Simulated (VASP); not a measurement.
# Na3CrF6 (P2_1/c) in VASP: electric field gradients with PBEsol+U

Aim: the electric field gradients of Na3CrF6 with PBEsol+U.

Program: VASP 6.6.1. These are calculated values, not measurements. Logs are shortened: lines on timing, memory, paths and dates and some standing lists are left out, and cuts for length are marked.

**1. The structure**

Symmetry: P2_1/c, No. 14, monoclinic system. The conventional cell has a = 5.491 Å, b = 5.702 Å, c = 9.601 Å, α = 90.00°, β = 124.50°, γ = 90.00°. Cr (site symmetry -1) is surrounded by 6 F at 1.91 to 1.92 Å. Na (site symmetry -1) has 6 F at 2.22 to 2.29 Å as nearest neighbours. Na (site symmetry 1) is surrounded by 5 F at 2.29 to 2.56 Å. Around F (site symmetry 1) lie 1 Cr at 1.91 Å. F (site symmetry 1) has 1 Cr at 1.92 Å as nearest neighbours. F (site symmetry 1) has 1 Cr at 1.92 Å as nearest neighbours.

The cell comes from a database or a generator and needn't be the stable form of this composition.

**2. Electric field gradients, PBEsol+U, collinear spin, typed start**

INCAR

```
SYSTEM = Na3CrF6
PREC = Accurate
ENCUT = 520
EDIFF = 1E-8
ISMEAR = -1
SIGMA = 0.02
LREAL = Auto
LASPH = .TRUE.
NELM = 150
ALGO = Normal
ISIF = 2
LWAVE = .FALSE.
LCHARG = .FALSE.
ISPIN = 2
MAGMOM = 3 3 0 0 0 0 0 0 0 0 0 0 0 0 0 0 0 0 0 0
LORBIT = 11
LMAXMIX = 4
LDAU = .TRUE.
LDAUTYPE = 2
LDAUL = 2 -1 -1
LDAUU = 3.7 0 0
LDAUJ = 0 0 0
LDAUPRINT = 1
GGA = PS
LEFG = .TRUE.
NBANDS = 95
KPAR = 4
```

KPOINTS

```
regular mesh
0
G
  5 4 3
  0 0 0
```

POSCAR

```
Na3CrF6
1.0
    5.4913000000      0.0000000000      0.0000000000
    0.0000000000      5.7021000000      0.0000000000
   -5.4379187500      0.0000000000      7.9124515212
Cr Na F
2 6 12
Direct
    0.0000000000      0.5000000000      0.5000000000
    0.0000000000      0.0000000000      0.0000000000
    0.5000000000      0.5000000000      0.0000000000
    0.5000000000      0.0000000000      0.5000000000
    0.2708532981      0.4428124052      0.2550799997
    0.7291467019      0.9428124052      0.2449200003
    0.7291467019      0.5571875948      0.7449200003
    0.2708532981      0.0571875948      0.7550799997
    0.6619975891      0.6769649103      0.4479429731
    0.3380024109      0.1769649103      0.0520570269
    0.3380024109      0.3230350897      0.5520570269
    0.6619975891      0.8230350897      0.9479429731
    0.2374570646      0.7794826969      0.5705142090
    0.7625429354      0.2794826969      0.9294857910
    0.7625429354      0.2205173031      0.4294857910
    0.2374570646      0.7205173031      0.0705142090
    0.8895096279      0.5554125399      0.2737482176
    0.1104903721      0.0554125399      0.2262517824
    0.1104903721      0.4445874601      0.7262517824
    0.8895096279      0.9445874601      0.7737482176
```

Potentials or basis: VASP PAW PBE potentials, release 64 (Cr_pv, Na_pv, F).

On the command line:

```sh
$ cat potpaw_PBE.64/Cr_pv/POTCAR potpaw_PBE.64/Na_pv/POTCAR potpaw_PBE.64/F/POTCAR > POTCAR
$ mpirun -np 4 vasp_std > vasp.out
```

OUTCAR:

```text
SYSTEM = Na3CrF6
   PREC = Accurate
   ENCUT = 520
   EDIFF = 1E-8
   ISMEAR = -1
   LREAL = Auto
   LASPH = .TRUE.
   NELM = 150
   ISIF = 2
   ISPIN = 2
   LORBIT = 11
   GGA = PS

 ion  position               nearest neighbor table
   1  0.000  0.500  0.500-   9 1.91  11 1.91  17 1.92  19 1.92  13 1.92  15 1.92
   2  0.000  0.000  0.000-  10 1.91  12 1.91  18 1.92  20 1.92  14 1.92  16 1.92
   3  0.500  0.500  0.000-  10 2.22  12 2.22  17 2.28  19 2.28  14 2.29  16 2.29
   4  0.500  0.000  0.500-   9 2.22  11 2.22  18 2.28  20 2.28  13 2.29  15 2.29
   5  0.271  0.443  0.255-  17 2.29  16 2.30   9 2.31  18 2.34
   6  0.729  0.943  0.245-  18 2.29  15 2.30  10 2.31  17 2.34
   7  0.729  0.557  0.745-  19 2.29  14 2.30  11 2.31  20 2.34
   8  0.271  0.057  0.755-  20 2.29  13 2.30  12 2.31  19 2.34
   9  0.662  0.677  0.448-   1 1.91   4 2.22   5 2.31
  10  0.338  0.177  0.052-   2 1.91   3 2.22   6 2.31
  11  0.338  0.323  0.552-   1 1.91   4 2.22   7 2.31
  12  0.662  0.823  0.948-   2 1.91   3 2.22   8 2.31
  13  0.237  0.779  0.571-   1 1.92   4 2.29   8 2.30
  14  0.763  0.279  0.929-   2 1.92   3 2.29   7 2.30
  15  0.763  0.221  0.429-   1 1.92   4 2.29   6 2.30
  16  0.237  0.721  0.071-   2 1.92   3 2.29   5 2.30
  17  0.890  0.555  0.274-   1 1.92   3 2.28   5 2.29   6 2.34
  18  0.110  0.055  0.226-   2 1.92   4 2.28   6 2.29   5 2.34
  19  0.110  0.445  0.726-   1 1.92   3 2.28   7 2.29   8 2.34
  20  0.890  0.945  0.774-   2 1.92   4 2.28   8 2.29   7 2.34

  LATTYP: Found a simple monoclinic cell.
 ALAT       =     5.4913000000
 B/A-ratio  =     1.0383879956
 C/A-ratio  =     1.4409395930
 COS(beta)  =    -0.0067463333

  Lattice vectors:

 A1 = (   5.4913000000,   0.0000000000,   0.0000000000)
 A2 = (   0.0000000000,  -5.7021000000,   0.0000000000)
 A3 = (  -0.0533812500,   0.0000000000,  -7.9124515212)

Analysis of symmetry for initial positions (statically):
=====================================================================
 Subroutine PRICEL returns:
 Original cell was already a primitive cell.

 Routine SETGRP: Setting up the symmetry group for a
 simple monoclinic supercell.

 Subroutine GETGRP returns: Found  4 space group operations
 (whereof  2 operations were pure point group operations)
 out of a pool of  4 trial point group operations.

The static configuration has the point symmetry S_2 .
 The point group associated with its full space group is C_2h.

Analysis of symmetry for dynamics (positions and initial velocities):
=====================================================================
 Subroutine PRICEL returns:
 Original cell was already a primitive cell.

 Routine SETGRP: Setting up the symmetry group for a
 simple monoclinic supercell.

 Subroutine GETGRP returns: Found  4 space group operations
 (whereof  2 operations were pure point group operations)
 out of a pool of  4 trial point group operations.

The dynamic configuration has the point symmetry S_2 .
 The point group associated with its full space group is C_2h.

Analysis of structural, dynamic, and magnetic symmetry:
=====================================================================
 Subroutine PRICEL returns:
 Original cell was already a primitive cell.

 Routine SETGRP: Setting up the symmetry group for a
 simple monoclinic supercell.

 Subroutine GETGRP returns: Found  4 space group operations
 (whereof  2 operations were pure point group operations)
 out of a pool of  4 trial point group operations.

The overall configuration has the point symmetry S_2 .
 The point group associated with its full space group is C_2h.

 Subroutine INISYM returns: Found  4 space group operations
 (whereof  2 operations are pure point group operations),
 and found     1 'primitive' translations

----------------------------------------------------------------------------------------

                                     Primitive cell

  volume of cell :     247.7542

  direct lattice vectors                    reciprocal lattice vectors
     5.491300000  0.000000000  0.000000000     0.182106241  0.000000000  0.125154503
     0.000000000  5.702100000  0.000000000     0.000000000  0.175373985  0.000000000
    -5.437918750  0.000000000  7.912451521     0.000000000  0.000000000  0.126383081

  length of vectors
[... 239 lines left out ...]
 cond. band min:       3.8990711153   @ k =   0.0000   0.0000   0.0000
 fundamental gap:      4.1947068477
 Fermi energy:         0.3127745232

 spin component 1

 k-point     1 :       0.0000    0.0000    0.0000
  band No.  band energies     occupation
      1     -43.2873      1.00000
      2     -43.2873      1.00000
      3     -43.2779      1.00000
      4     -43.2779      1.00000
      5     -43.2601      1.00000
      6     -43.2601      1.00000
[... 2149 lines left out ...]
     86       7.0373      0.00000
     87       8.7934      0.00000
 Fermi energy:         0.3127745232

 spin component 2

 k-point     1 :       0.0000    0.0000    0.0000
  band No.  band energies     occupation
      1     -40.3154      1.00000
      2     -40.3154      1.00000
      3     -40.3039      1.00000
      4     -40.3039      1.00000
      5     -40.2641      1.00000
      6     -40.2641      1.00000
[... 2149 lines left out ...]
     86       8.8733      0.00000
     87       9.8920      0.00000
 [bands above 87 left out]

------------------------ aborting loop because EDIFF is reached ----------------------------------------

  FORCE on cell =-STRESS in cart. coord.  units (eV):
  Direction    XX          YY          ZZ          XY          YZ          ZX
  --------------------------------------------------------------------------------------
  -------------------------------------------------------------------------------------
  Total        1.1083296      1.3868088      1.1224254      0.0000000      0.0000000      0.0210954
  in kB        7.1673471      8.9682171      7.2585021      0.0000000      0.0000000      0.1364200
  external PRESSURE =       7.7980221 kB  Pullay stress =       0.0000000 kB

 VOLUME and BASIS-vectors are now :
 -----------------------------------------------------------------------------
  energy-cutoff  :      520.00
  volume of cell :      247.75
      direct lattice vectors                 reciprocal lattice vectors
     5.491300000  0.000000000  0.000000000     0.182106241  0.000000000  0.125154503
     0.000000000  5.702100000  0.000000000     0.000000000  0.175373985  0.000000000
    -5.437918750  0.000000000  7.912451521     0.000000000  0.000000000  0.126383081

 POSITION                                       TOTAL-FORCE (eV/Angst)
 -----------------------------------------------------------------------------------
     -2.71896      2.85105      3.95623         0.000000      0.000000      0.000000
      0.00000      0.00000      0.00000         0.000000      0.000000      0.000000
      2.74565      2.85105      0.00000         0.000000      0.000000      0.000000
      0.02669      0.00000      3.95623         0.000000      0.000000      0.000000
      0.10023      2.52496      2.01831         0.007185     -0.007510      0.001872
      2.67211      5.37601      1.93792        -0.007185     -0.007510     -0.001872
[... 12 lines left out ...]
     -3.34256      2.53508      5.74643        -0.064146     -0.035641      0.142195
      0.67698      5.38613      6.12225         0.064146     -0.035641     -0.142195
 -----------------------------------------------------------------------------------
    total drift:                               -0.000000      0.000000      0.000000

  FREE ENERGIE OF THE ION-ELECTRON SYSTEM (eV)
  ---------------------------------------------------
  free  energy   TOTEN  =      -103.6774783395 eV

  energy  without entropy=     -103.6774783395  energy(sigma->0) =     -103.67747834

 Electric field gradients (V/A^2)
---------------------------------------------------------------------
 ion       V_xx      V_yy      V_zz      V_xy      V_xz      V_yz
---------------------------------------------------------------------
   1      -2.317     0.742     1.575     1.613    -1.579     1.848
   2      -2.317     0.742     1.575    -1.613    -1.579    -1.848
   3       0.113    -2.182     2.070    -3.274     0.421    -1.175
   4       0.113    -2.182     2.070     3.274     0.421     1.175
   5      -0.987    -4.283     5.269    -4.270    -0.924    -0.053
   6      -0.987    -4.283     5.269     4.270    -0.924     0.053
[... 12 lines left out ...]
  19     -24.169   -36.806    60.975     0.300   -33.588   -18.585
  20     -24.169   -36.806    60.975    -0.300   -33.588    18.585
---------------------------------------------------------------------

 Electric field gradients after diagonalization (V/A^2)
 (convention: |V_zz| > |V_xx| > |V_yy|)
----------------------------------------------------------------------
 ion       V_xx      V_yy      V_zz     asymmetry (V_yy - V_xx)/ V_zz
----------------------------------------------------------------------
   1       3.065     0.847    -3.912       0.567
   2       3.065     0.847    -3.912       0.567
   3       3.319     1.264    -4.583       0.448
   4       3.319     1.264    -4.583       0.448
   5       5.448     1.790    -7.238       0.505
   6       5.448     1.790    -7.238       0.505
[... 12 lines left out ...]
  19     -43.745   -31.670    75.416       0.160
  20     -43.745   -31.670    75.416       0.160
----------------------------------------------------------------------

           NMR quadrupolar parameters

 Cq : quadrupolar parameter    Cq=e*Q*V_zz/h
 eta: asymmetry parameters     (V_yy - V_xx)/ V_zz
 Q  : nuclear electric quadrupole moment in mb (millibarn)
----------------------------------------------------------------------
 ion       Cq(MHz)       eta       Q (mb)
----------------------------------------------------------------------
   1      -0.009       0.567       1.000
   2      -0.009       0.567       1.000
   3      -0.011       0.448       1.000
   4      -0.011       0.448       1.000
   5      -0.018       0.505       1.000
   6      -0.018       0.505       1.000
[... 12 lines left out ...]
  19       0.182       0.160       1.000
  20       0.182       0.160       1.000
----------------------------------------------------------------------

 total charge

# of ion       s       p       d       tot
------------------------------------------
    1        0.285   6.351   3.958  10.594
    2        0.285   6.351   3.958  10.594
    3        0.047   5.997   0.000   6.044
    4        0.047   5.997   0.000   6.044
    5        0.038   5.984   0.000   6.022
    6        0.038   5.984   0.000   6.022
[... 12 lines left out ...]
   19        1.731   4.374   0.000   6.105
   20        1.731   4.374   0.000   6.105
--------------------------------------------------
tot         21.590 101.089   7.917 130.596

 magnetization (x)

# of ion       s       p       d       tot
------------------------------------------
    1        0.014   0.024   2.860   2.899
    2        0.014   0.024   2.860   2.899
    3        0.000  -0.000   0.000  -0.000
    4        0.000  -0.000   0.000  -0.000
    5        0.000   0.000   0.000   0.001
    6        0.000   0.000   0.000   0.001
[... 12 lines left out ...]
   19       -0.000   0.002   0.000   0.002
   20       -0.000   0.002   0.000   0.002
--------------------------------------------------
tot          0.027   0.077   5.721   5.825
```

Run time: 5.3 min. Hardware: 4 MPI ranks of Intel Xeon 6975P-C (Granite Rapids), shared host; peak memory 0.89 GiB.

What came out:

```
Free energy                                           : -103.6775 eV
Pressure                                              : 0.8 GPa
Largest force                                         : 0.166 eV/Å
Band gap on the k mesh                                : 4.19 eV, direct
Net moment                                            : 6.00 μB per cell
Site moments                                          : Cr +2.90; Na -0.00, +0.00; F +0.00 μB
Valence electrons inside the program's atomic spheres : Cr 10.59; Na 6.04, 6.02; F 6.10, 6.11
```

Forces on the atoms (eV/Å):
```
Cr   0.000  0.000  0.000
Cr   0.000  0.000  0.000
Na   0.000  0.000  0.000
Na   0.000  0.000  0.000
Na   0.007 -0.008  0.002
Na  -0.007 -0.008 -0.002
Na  -0.007  0.008 -0.002
Na   0.007  0.008  0.002
F   -0.135  0.087 -0.042
F    0.135  0.087  0.042
F    0.135 -0.087  0.042
F   -0.135 -0.087 -0.042
F    0.078  0.130  0.055
F   -0.078  0.130 -0.055
F   -0.078 -0.130 -0.055
F    0.078 -0.130  0.055
F    0.064  0.036 -0.142
F   -0.064  0.036  0.142
F   -0.064 -0.036  0.142
F    0.064 -0.036 -0.142
```

Electric field gradients, principal values (V/Å²):
```tsv
atom	Vxx	Vyy	Vzz
1 Cr	0.847	3.065	-3.912
2 Cr	0.847	3.065	-3.912
3 Na	1.264	3.319	-4.583
4 Na	1.264	3.319	-4.583
5 Na	1.790	5.448	-7.238
6 Na	1.790	5.448	-7.238
7 Na	1.790	5.448	-7.238
8 Na	1.790	5.448	-7.238
9 F	-34.541	-39.901	74.442
10 F	-34.541	-39.901	74.442
11 F	-34.541	-39.901	74.442
12 F	-34.541	-39.901	74.442
13 F	-35.133	-42.418	77.551
14 F	-35.133	-42.418	77.551
15 F	-35.133	-42.418	77.551
16 F	-35.133	-42.418	77.551
17 F	-31.670	-43.745	75.416
18 F	-31.670	-43.745	75.416
19 F	-31.670	-43.745	75.416
20 F	-31.670	-43.745	75.416
```

Eigenvalues of the final occupation matrices:
```
    site  spin  trace               eigenvalues
site 1 d     1   3.43  0.26 0.27 0.96 0.97 0.97
site 1 d     2   0.56  0.05 0.05 0.05 0.20 0.20
site 2 d     1   3.43  0.26 0.27 0.96 0.97 0.97
site 2 d     2   0.56  0.05 0.05 0.05 0.20 0.20
```

Caveat: the PAW data sets were made with another functional, which shifts forces and pressure a little; an odd mesh through Γ misses points on the zone boundary, where band edges often lie.
